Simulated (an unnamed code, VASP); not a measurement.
# KBr in two plane-wave programs, part 2 of 2

Aim: how closely do two programs agree when they are given the same cell, functional and k mesh? The structure shown is the end of the unnamed-code relaxation below.

VASP 6.6.1 and the unnamed code.

So far: The structure; the unnamed code: relaxation, HSE06.

## Step 3: VASP: single point, HSE06

Level of this step: HSE06; plane waves and PAW (K_sv, Br) (VASP).

The same cell, functional, mesh and smearing now go to VASP, with its own data sets.

Lines of VASP's logs that name or quote its potential files are left out.

The run reads the wave functions of an earlier VASP run, which isn't shown here.

File INCAR:

```
SYSTEM = KBr
PREC = Accurate
ENCUT = 400
EDIFF = 1E-06
NELM = 100
ISMEAR = 0
SIGMA = 0.02
LREAL = .FALSE.
ALGO = Normal
LHFCALC = .TRUE.
AEXX = 0.25
GGA = PE
HFSCREEN = 0.208
LASPH = .TRUE.
NBANDS = 14
PRECFOCK = Fast
LORBIT = 11
LWAVE = .FALSE.
LCHARG = .FALSE.
KPAR = 8
ISIF = 2
```

File POSCAR:

```
KBr
1.0
    0.0000000000      3.3322035514      3.3322035514
    3.3322035514      0.0000000000      3.3322035514
    3.3322035514      3.3322035514      0.0000000000
K Br
1 1
Direct
    0.0000000000      0.0000000000      0.0000000000
    0.5000000000      0.5000000000      0.5000000000
```

File KPOINTS:

```
Automatic mesh
0
Gamma
4 4 4
0 0 0
```

The projector-augmented-wave data sets are K_sv and Br (PBE family, release 64).

The run is started by

```sh
mpirun -np 8 vasp_std
```

Numbers of over 12 decimals in the logs are rounded to 6 here.

Output:

```text
[banner, memory and clock lines left out]
running    8 mpi-ranks, on    1 nodes
 distrk:  each k-point on    1 cores,    8 groups
 distr:  one band on    1 cores,    1 groups

 POSCAR found type information on POSCAR K Br
 POSCAR found :  2 types and       2 ions
|                                                                             |
|           W    W    AA    RRRRR   N    N  II  N    N   GGGG   !!!           |
|           W    W   A  A   R    R  NN   N  II  NN   N  G    G  !!!           |
|           W    W  A    A  R    R  N N  N  II  N N  N  G       !!!           |
|           W WW W  AAAAAA  RRRRR   N  N N  II  N  N N  G  GGG   !            |
|           WW  WW  A    A  R   R   N   NN  II  N   NN  G    G                |
|           W    W  A    A  R    R  N    N  II  N    N   GGGG   !!!           |
|                                                                             |
|     For optimal performance we recommend to set                             |
|       NCORE = 2 up to number-of-cores-per-socket                            |
|     NCORE specifies how many cores store one orbital (NPAR=cpu/NCORE).      |
|     This setting can greatly improve the performance of VASP for DFT.       |
|     The default, NCORE=1 might be grossly inefficient on modern             |
|     multi-core architectures or massively parallel machines. Do your        |
|     Unfortunately you need to use the default for GW and RPA                |
|     calculations (for HF NCORE is supported but not extensively tested      |
|     yet).                                                                   |
|                                                                             |

 LDA part: xc-table for (Slater+PW92), standard interpolation
 found WAVECAR, reading the header
 POSCAR, INCAR and KPOINTS ok, starting setup
 FFT: planning ... GRIDC
 FFT: planning ... GRID_SOFT
 FFT: planning ... GRID
 reading WAVECAR
 the WAVECAR file was read successfully
 initial charge from wavefunction
 entering main loop
       N       E                     dE             d eps       ncg     rms          rms(c)
DAV:   1    -0.717033712146E+01   -0.71703E+01   -0.12531E-01   242   0.357E+00    0.115E+00
DAV:   2    -0.717173674625E+01   -0.13996E-02   -0.57342E-03   278   0.511E-01    0.695E-01
DAV:   3    -0.717138575165E+01    0.35099E-03   -0.50455E-04   300   0.180E-01    0.393E-01
DAV:   4    -0.717129911176E+01    0.86640E-04   -0.13116E-04   266   0.889E-02    0.222E-01
DAV:   5    -0.717127957090E+01    0.19541E-04   -0.30788E-05   342   0.388E-02    0.127E-01
DAV:   6    -0.717127335569E+01    0.62152E-05   -0.48797E-06   284   0.173E-02    0.745E-02
DAV:   7    -0.717127157266E+01    0.17830E-05   -0.19486E-06   266   0.107E-02    0.437E-02
DAV:   8    -0.717127122881E+01    0.34385E-06   -0.75070E-07   208   0.720E-03
   1 F= -.71712712E+01 E0= -.71712712E+01  d E =-.588017E-27
```

Parts of OUTCAR (step 3):

```text
ion  position               nearest neighbor table
   1  0.000  0.000  0.000-
   2  0.500  0.500  0.500-

  LATTYP: Found a face centered cubic cell.
 ALAT       =     6.6644071028

 Subroutine GETGRP returns: Found 48 space group operations
 (whereof 48 operations were pure point group operations)

The static configuration has the point symmetry O_h .

 Found      8 irreducible k-points:

   k-points           NKPTS =      8   k-points in BZ     NKDIM =     64   number of bands    NBANDS=     14

   dimension x,y,z NGX =    32 NGY =   32 NGZ =   32
   dimension x,y,z NGXF=    64 NGYF=   64 NGZF=   64

   ENCUT  =  400.0 eV  29.40 Ry    5.42 a.u.   7.68  7.68  7.68*2*pi/ulx,y,z

   NELECT =      16.0000    total number of electrons

 k-points in reciprocal lattice and weights: Automatic mesh
   0.00000000  0.00000000  0.00000000       0.016
   0.25000000  0.00000000  0.00000000       0.125
   0.50000000  0.00000000  0.00000000       0.062
   0.25000000  0.25000000  0.00000000       0.094
   0.50000000  0.25000000  0.00000000       0.375
  -0.25000000  0.25000000  0.00000000       0.188
   0.50000000  0.50000000  0.00000000       0.047
  -0.25000000  0.50000000  0.25000000       0.094

  exchange ACFDT corr.  =         0.00000000  see jH, gK, PRB 81, 115126

 average (electrostatic) potential at core
       1 -32.2289       2 -61.2859

 E-fermi :  -2.5751

 k-point     1 :       0.0000    0.0000    0.0000
  band No.  band energies     occupation
    ...
      4     -14.8736      2.00000
      5     -14.8736      2.00000
      6      -2.7237      2.00000
      7      -2.7237      2.00000
      8      -2.7237      2.00000
      9       2.7913      0.00000
     10       6.2317      0.00000
     11       6.2317      0.00000
     12       6.2317      0.00000
     13       7.1656      0.00000
    ...

 k-point     2 :       0.2500    0.0000    0.0000
  band No.  band energies     occupation
    ...
      4     -14.8753      2.00000
      5     -14.7452      2.00000
      6      -3.3771      2.00000
      7      -2.8885      2.00000
      8      -2.8885      2.00000
      9       4.0381      0.00000
     10       6.0188      0.00000
     11       6.9563      0.00000
     12       6.9563      0.00000
     13       7.9271      0.00000
    ...

 k-point     3 :       0.5000    0.0000    0.0000
  band No.  band energies     occupation
    ...
      4     -14.8770      2.00000
      5     -14.6297      2.00000
      6      -3.8944      2.00000
      7      -3.0428      2.00000
      8      -3.0428      2.00000
      9       4.9551      0.00000
     10       6.7437      0.00000
     11       8.5544      0.00000
     12       8.5544      0.00000
     13       8.5752      0.00000
    ...

  Total        0.0128779      0.0128779      0.0128779     -0.0000000     -0.0000000      0.0000000
  in kB        0.2788240      0.2788240      0.2788240     -0.0000000     -0.0000000      0.0000000
  external PRESSURE =       0.2788240 kB  Pullay stress =       0.0000000 kB

  energy-cutoff  :      400.00
  volume of cell :       74.00
      direct lattice vectors                 reciprocal lattice vectors
     0.000000000  3.332203551  3.332203551    -0.150050857  0.150050857  0.150050857
     3.332203551  0.000000000  3.332203551     0.150050857 -0.150050857  0.150050857
     3.332203551  3.332203551  0.000000000     0.150050857  0.150050857 -0.150050857

 POSITION                                       TOTAL-FORCE (eV/Angst)
 -----------------------------------------------------------------------------------
      0.00000      0.00000      0.00000         0.000000     -0.000000      0.000000
      3.33220      3.33220      3.33220        -0.000000      0.000000     -0.000000
 -----------------------------------------------------------------------------------
    total drift:                               -0.000000     -0.000000     -0.000000

  FREE ENERGIE OF THE ION-ELECTRON SYSTEM (eV)
  ---------------------------------------------------
  free  energy   TOTEN  =        -7.1712712288 eV

  energy  without entropy=       -7.1712712288  energy(sigma->0) =       -7.17127123

 total charge
# of ion       s       p       d       tot
------------------------------------------
    1        1.957   5.621   0.018   7.596
    2        1.593   3.337   0.001   4.931
--------------------------------------------------
tot          3.550   8.958   0.019  12.527

[... 3 further parts left out ...]
```

The k-mesh is coarse for exact exchange; levels may shift by about 0.1 eV on a finer one.

## Step 4: Differences

Known differences besides the potentials themselves: exact exchange at q = 0 is treated differently, which shows on coarse meshes; VASP keeps PBE cores, the unnamed code makes them for the functional; the cutoff is 420 eV in the unnamed code and 400 eV in VASP; the unnamed code's pressure holds a Pulay correction, VASP's none; VASP takes a coarser grid for exact exchange (PRECFOCK = Fast). Total energies have different zeros and are not compared.

The two programs side by side:

| quantity | unnamed code | VASP | difference |
| --- | --- | --- | --- |
| pressure (GPa) | 0.01 | 0.03 | -0.01 |
| gap on the k mesh (eV) | 5.518 | 5.515 | +0.003 |

A gap on the mesh is an upper bound, since the band edges may lie between its points.

## Step 5: What came out

```
difference in gap on the k mesh (single point, HSE06) : 0.0035 eV
```

**Reading.** The difference in gap on the k mesh is 0.0035 eV (single point, HSE06), within the 0.08 eV picked in this series as the mark of a large difference. 1 further pair of this series is not shown here. Such differences can come from data sets, numerical settings and the points named under the comparisons, not from the functional's error against experiment.

[Lines on the potential files, build, host, timing and source positions are cut from VASP's logs without a mark.]

[Logs are printed without paths, hosts, clocks, repeated set-up lines and the standing remarks that a program may print on its own settings, such as how far it seeks lower states.]

[Hosts, paths, dates, database ids (printed as entryN), source tags and the programs' standing remarks are cut or masked in the printed files.]

[VASP runs that did not converge can be left out without a line of their own.]
